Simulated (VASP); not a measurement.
# Si (P-1) in VASP: single point with PBE

Aim: the single point of Si with PBE.

Program: VASP 6.6.1. These are calculated values, not measurements. Logs are shortened: lines on timing, memory, paths and dates and some standing lists are left out, and cuts for length are marked.

## (1) The cell of the first run

The typed cell holds 2 atoms: a = 2.558 Å, b = 2.426 Å, c = 4.123 Å, α = 88.70°, β = 90.13°, γ = 121.90°.

## (2) Single point, PBE

Contents of INCAR:

```
PREC = Accurate
ENCUT = 520
EDIFF = 1E-6
ISMEAR = -1
SIGMA = 0.1
LREAL = False
LASPH = True
NELM = 100
ALGO = Normal
ISIF = 2
LWAVE = False
LCHARG = False
GGA = PE
NBANDS = 11
```

Contents of KPOINTS:

```
regular mesh
0
Gamma
  9 9 5
```

Contents of POSCAR:

```
Si
1.0
    2.5577500000     -0.0019000000     -0.0028000000
   -1.2805200000      2.0601800000      0.0276800000
   -0.0047500000      0.0515600000      4.1222600000
Si
2
Direct
    0.2982300000      0.6411700000      0.2690800000
    0.6984629283      0.3391270829      0.7655052661
```

Potentials or basis: VASP PAW PBE potentials, release 64 (Si).

The run is started by

```console
$ cat potpaw_PBE.64/Si/POTCAR > POTCAR
$ mpirun -np 1 vasp_std > vasp.out
```

OUTCAR:

```text
PREC = Accurate
   ENCUT = 520
   EDIFF = 1E-6
   ISMEAR = -1
   LREAL = False
   LASPH = True
   NELM = 100
   ISIF = 2
   GGA = PE

 ion  position               nearest neighbor table
   1  0.298  0.641  0.269-   2 2.42   2 2.46   2 2.50   2 2.53   2 2.55   2 2.60
   2  0.698  0.339  0.766-   1 2.42   1 2.46   1 2.50   1 2.53   1 2.55   1 2.60

  LATTYP: Found a triclinic cell.
 ALAT       =     2.4258687692
 B/A-ratio  =     0.9986067025
 C/A-ratio  =     1.6994262941
 COS(alpha) =     0.0202885349
 COS(beta)  =     0.0226390250
 COS(gamma) =     0.4433821758

  Lattice vectors:

 A1 = (   1.2805200000,  -2.0601800000,  -0.0276800000)
 A2 = (  -1.2772300000,  -2.0582800000,  -0.0248800000)
 A3 = (   0.0047500000,  -0.0515600000,  -4.1222600000)

Analysis of symmetry for initial positions (statically):
=====================================================================
 Subroutine PRICEL returns:
 Original cell was already a primitive cell.

 Routine SETGRP: Setting up the symmetry group for a
 triclinic supercell.

 Subroutine GETGRP returns: Found  2 space group operations
 (whereof  1 operations were pure point group operations)
 out of a pool of  2 trial point group operations.

The static configuration has the point symmetry C_1 .
 The point group associated with its full space group is S_2 .

Analysis of symmetry for dynamics (positions and initial velocities):
=====================================================================
 Subroutine PRICEL returns:
 Original cell was already a primitive cell.

 Routine SETGRP: Setting up the symmetry group for a
 triclinic supercell.

 Subroutine GETGRP returns: Found  2 space group operations
 (whereof  1 operations were pure point group operations)
 out of a pool of  2 trial point group operations.

The dynamic configuration has the point symmetry C_1 .
 The point group associated with its full space group is S_2 .

 Subroutine INISYM returns: Found  2 space group operations
 (whereof  1 operations are pure point group operations),
 and found     1 'primitive' translations

----------------------------------------------------------------------------------------

                                     Primitive cell

  volume of cell :      21.7084

  direct lattice vectors                    reciprocal lattice vectors
     2.557750000 -0.001900000 -0.002800000     0.391146414  0.243154731 -0.002590597
    -1.280520000  2.060180000  0.027680000     0.000354145  0.485696217 -0.006074536
    -0.004750000  0.051560000  4.122260000     0.000263304 -0.003096175  0.242624407

  length of vectors
     2.557752238  2.425868769  4.122585172     0.460571874  0.485734332  0.242644305

  position of ions in fractional coordinates (direct lattice)
     0.298230000  0.641170000  0.269080000
     0.698462928  0.339127083  0.765505266

  ion indices of the primitive-cell ions
   primitive index   ion index
                 1           1
                 2           2

----------------------------------------------------------------------------------------

 KPOINTS: regular mesh

Automatic generation of k-mesh.
 Grid dimensions read from file:
 generate k-points for:    9    9    5

 Generating k-lattice:

  Cartesian coordinates                     Fractional coordinates (reciprocal lattice)
     0.043460713  0.027017192 -0.000287844     0.111111111 -0.000000000  0.000000000
     0.000039349  0.053966246 -0.000674948     0.000000000  0.111111111  0.000000000
     0.000052661 -0.000619235  0.048524881     0.000000000 -0.000000000  0.200000000

  Length of vectors
     0.051174653  0.053970481  0.048528861

  Shift w.r.t. Gamma in fractional coordinates (k-lattice)
     0.000000000  0.000000000  0.000000000

 Subroutine IBZKPT returns following result:
 ===========================================

 Found    203 irreducible k-points:

 Following reciprocal coordinates:
            Coordinates               Weight
  0.000000  0.000000  0.000000      1.000000
  0.111111  0.000000  0.000000      2.000000
  0.222222  0.000000  0.000000      2.000000
  0.333333  0.000000  0.000000      2.000000
  0.444444  0.000000  0.000000      2.000000
  0.000000  0.111111  0.000000      2.000000
[... 16 lines left out ...]
 -0.111111  0.222222  0.000000      2.000000
 -0.000000  0.333333  0.000000      2.000000
 [... further k-points ...]
   k-points           NKPTS =    203   k-points in BZ     NKDIM =    203   number of bands    NBANDS=     11
   number of dos      NEDOS =    301   number of ions     NIONS =      2
   total plane-waves  NPLWV =  11520
   dimension x,y,z NGX =    20 NGY =   18 NGZ =   32
   dimension x,y,z NGXF=    40 NGYF=   36 NGZF=   64
   ions per type =               2
   NGX,Y,Z   is equivalent  to a cutoff of  13.00, 12.34, 12.90 a.u.
   NGXF,Y,Z  is equivalent  to a cutoff of  26.00, 24.67, 25.81 a.u.
 SYSTEM =  unknown system
   PREC   = accura    normal or accurate (medium, high low for compatibility)
   ISTART =      0    job   : 0-new  1-cont  2-samecut
   ICHARG =      2    charge: 1-file 2-atom 10-const
   ISPIN  =      1    spin polarized calculation?
   LNONCOLLINEAR =      F non collinear calculations
   LSORBIT =      F    spin-orbit coupling
   LASPH  =      T    aspherical Exc in radial PAW
   ENCUT  =  520.0 eV  38.22 Ry    6.18 a.u.   4.76  4.51  7.67*2*pi/ulx,y,z
   NELM   =    100;   NELMIN=  2; NELMDL= -5     # of ELM steps
   EDIFF  = 0.1E-05   stopping-criterion for ELM
   LREAL  =      F    real-space projection
   EDIFFG = 0.1E-04   stopping-criterion for IOM
   NSW    =      0    number of steps for IOM
   IBRION =     -1    ionic relax: 0-MD 1-quasi-New 2-CG
   NFREE  =      0    steps in history (QN), initial steepest desc. (CG)
   ISIF   =      2    stress and relaxation
   ISYM   =      2    0-nonsym 1-usesym 2-fastsym
   POTIM  = 0.5000    time-step for ionic-motion
   TEBEG  =    0.0;   TEEND  =   0.0 temperature during run
   PSTRESS=    0.0 pullay stress
   NELECT =       8.0000    total number of electrons
   NUPDOWN=      -1.0000    fix difference up-down
   EMIN   =  10.00;   EMAX   =-10.00  energy-range for DOS
   EFERMI =   0.00;   METHOD = LEGACY
   ISMEAR =    -1;   SIGMA  =   0.10  broadening in eV -4-tet -1-fermi 0-gaus
   EFERMI_NEDOS =   21; number of points for ismear=-14 and -15
   IALGO  =     38    algorithm
   IMIX   =      4    mixing-type and parameters
     AMIX     =   0.40;   BMIX     =  1.00
     AMIX_MAG =   1.60;   BMIX_MAG =  1.00
  volume/ion in A,a.u.               =      10.85        73.25
  Fermi-wavevector in a.u.,A,eV,Ry     =   1.173713  2.217997 18.743431  1.377603
  Thomas-Fermi vector in A             =   2.310122
   LORBIT       =      0    0 simple, 1 ext, 2 COOP (PROOUT), +10 PAW based schemes
   GGA     = PE    functional components
   LHFCALC =     F    Hartree Fock is set to
   AEXX    =    0.0000 exact exchange contribution
   IVDW    =     0    specifies the selected vdW correction
   LEPSILON=     F    determine dielectric tensor
   LRPA    =     F    only Hartree local field effects (RPA)
 non-spin polarized calculation
  energy-cutoff  :      520.00
  volume of cell :       21.71
 maximum number of plane-waves:       599
   NGX =  9   NGY =  9   NGZ = 15

 number of electron       7.9999999 magnetization

 Free energy of the ion-electron system (eV)
  ---------------------------------------------------
  ext. energy  EPLUGINS =         0.00000000
  ---------------------------------------------------
  free energy    TOTEN  =        -9.03515032 eV

  energy without entropy =       -9.01092298  energy(sigma->0) =       -9.02303665

 E-fermi :  14.2990     XC(G=0): -12.3927

 val. band max:       14.2902510149   @ k =   0.3333   0.3333   0.0000
 cond. band min:      14.3148090023   @ k =   0.4444  -0.3333   0.2000
 fundamental gap:      0.0245579874
 Fermi energy:        14.2989630235

 k-point     1 :       0.0000    0.0000    0.0000
  band No.  band energies     occupation
      1      -2.9672      2.00000
      2       5.3101      2.00000
      3       5.4763      2.00000
      4      24.3503      0.00000
      5      24.7299      0.00000
      6      25.8700      0.00000
      7      26.8361      0.00000
      8      26.9904      0.00000
      9      28.8245      0.00000
     10      30.1632      0.00000
     11      30.1898      0.00000

 k-point     2 :       0.1111    0.0000    0.0000
  band No.  band energies     occupation
      1      -2.5871      2.00000
      2       5.6573      2.00000
      3       5.8506      2.00000
      4      20.0664      0.00000
      5      23.0349      0.00000
      6      25.6104      0.00000
      7      26.7131      0.00000
      8      27.4188      0.00000
      9      28.2185      0.00000
     10      29.3071      0.00000
     11      29.6666      0.00000

 k-point     3 :       0.2222    0.0000    0.0000
  band No.  band energies     occupation
      1      -1.4521      2.00000
      2       6.7043      2.00000
      3       6.9456      2.00000
      4      15.0143      0.00156
      5      21.1839      0.00000
      6      22.3116      0.00000
      7      22.8029      0.00000
      8      24.1814      0.00000
      9      28.2795      0.00000
     10      29.0968      0.00000
     11      29.5807      0.00000

 k-point     4 :       0.3333    0.0000    0.0000
  band No.  band energies     occupation
      1       0.4221      2.00000
      2       8.3866      2.00000
      3       8.5736      2.00000
      4      10.7143      2.00000
      5      17.8620      0.00000
      6      18.2570      0.00000
      7      20.5902      0.00000
      8      22.7170      0.00000
      9      27.3472      0.00000
     10      27.9039      0.00000
     11      29.6105      0.00000
[... 239 lines left out ...]
 k-point    22 :      -0.2222    0.2222    0.0000
  band No.  band energies     occupation
      1      -1.4570      2.00000
      2       6.6777      2.00000
      3       6.9664      2.00000
      4      14.8897      0.00543
      5      21.2306      0.00000
      6      22.2632      0.00000
      7      22.9224      0.00000
      8      24.5526      0.00000
      9      28.2061      0.00000
     10      29.0860      0.00000
     11      29.4661      0.00000

 k-point    23 :      -0.1111    0.2222    0.0000
  band No.  band energies     occupation
      1      -1.7476      2.00000
      2       6.3759      2.00000
      3       6.7182      2.00000
      4      17.3126      0.00000
      5      19.8686      0.00000
      6      24.3740      0.00000
      7      25.2144      0.00000
      8      26.4910      0.00000
      9      26.5641      0.00000
     10      27.7864      0.00000
     11      28.6786      0.00000

 k-point    24 :      -0.0000    0.3333    0.0000
  band No.  band energies     occupation
      1       0.7955      2.00000
      2       8.6085      2.00000
      3       9.0785      2.00000
      4      12.1434      2.00000
      5      18.0924      0.00000
      6      18.8102      0.00000
      7      19.6610      0.00000
      8      21.4539      0.00000
      9      25.1546      0.00000
     10      25.9676      0.00000
     11      28.1341      0.00000

 [... further k-points ...]
[... 5 lines left out ...]
  --------------------------------------------------------------------------------------
  -------------------------------------------------------------------------------------
  Total        5.5133709      6.5970610      7.1705115      0.1649423     -0.2302439     -0.1229562
  in kB      406.9111493    486.8922675    529.2154478     12.1734731    -16.9930149     -9.0747142
  external PRESSURE =     474.3396215 kB  Pullay stress =       0.0000000 kB

 VOLUME and BASIS-vectors are now :
 -----------------------------------------------------------------------------
  energy-cutoff  :      520.00
  volume of cell :       21.71
      direct lattice vectors                 reciprocal lattice vectors
     2.557750000 -0.001900000 -0.002800000     0.391146414  0.243154731 -0.002590597
    -1.280520000  2.060180000  0.027680000     0.000354145  0.485696217 -0.006074536
    -0.004750000  0.051560000  4.122260000     0.000263304 -0.003096175  0.242624407

 POSITION                                       TOTAL-FORCE (eV/Angst)
 -----------------------------------------------------------------------------------
     -0.05951      1.33423      1.12613         0.129388      0.046704     -0.173510
      1.34860      0.73681      3.16304        -0.129388     -0.046704      0.173510
 -----------------------------------------------------------------------------------
    total drift:                               -0.000000      0.000000      0.000000

  FREE ENERGIE OF THE ION-ELECTRON SYSTEM (eV)
  ---------------------------------------------------
  free  energy   TOTEN  =        -9.0351503228 eV

  energy  without entropy=       -9.0109229769  energy(sigma->0) =       -9.02303665
```

Wall time 51 s (1 thread of Intel Xeon 8259CL, shared host); peak memory 0.15 GiB.

What came out:

```
Free energy            : -9.0352 eV
Pressure               : 47.4 GPa
Largest force          : 0.221 eV/Å
Band gap on the k mesh : zero (band 4 reaches 24.35 eV, above the bottom of band 5 at 10.69 eV)
```

Forces on the atoms (eV/Å):
```
Si   0.129  0.047 -0.174
Si  -0.129 -0.047  0.174
```

Stress tensor (GPa, compression positive):
```
40.69  1.22 -0.91
 1.22 48.69 -1.70
-0.91 -1.70 52.92
```

Levels at points of the mesh, in eV from the Fermi level:
```csv
k point,band 1,band 2,band 3,band 4,band 5,band 6,band 7,band 8,band 9
"(0.00, 0.00, 0.00)",-17.27,-8.99,-8.82,10.05,10.43,11.57,12.54,12.69,14.53
```
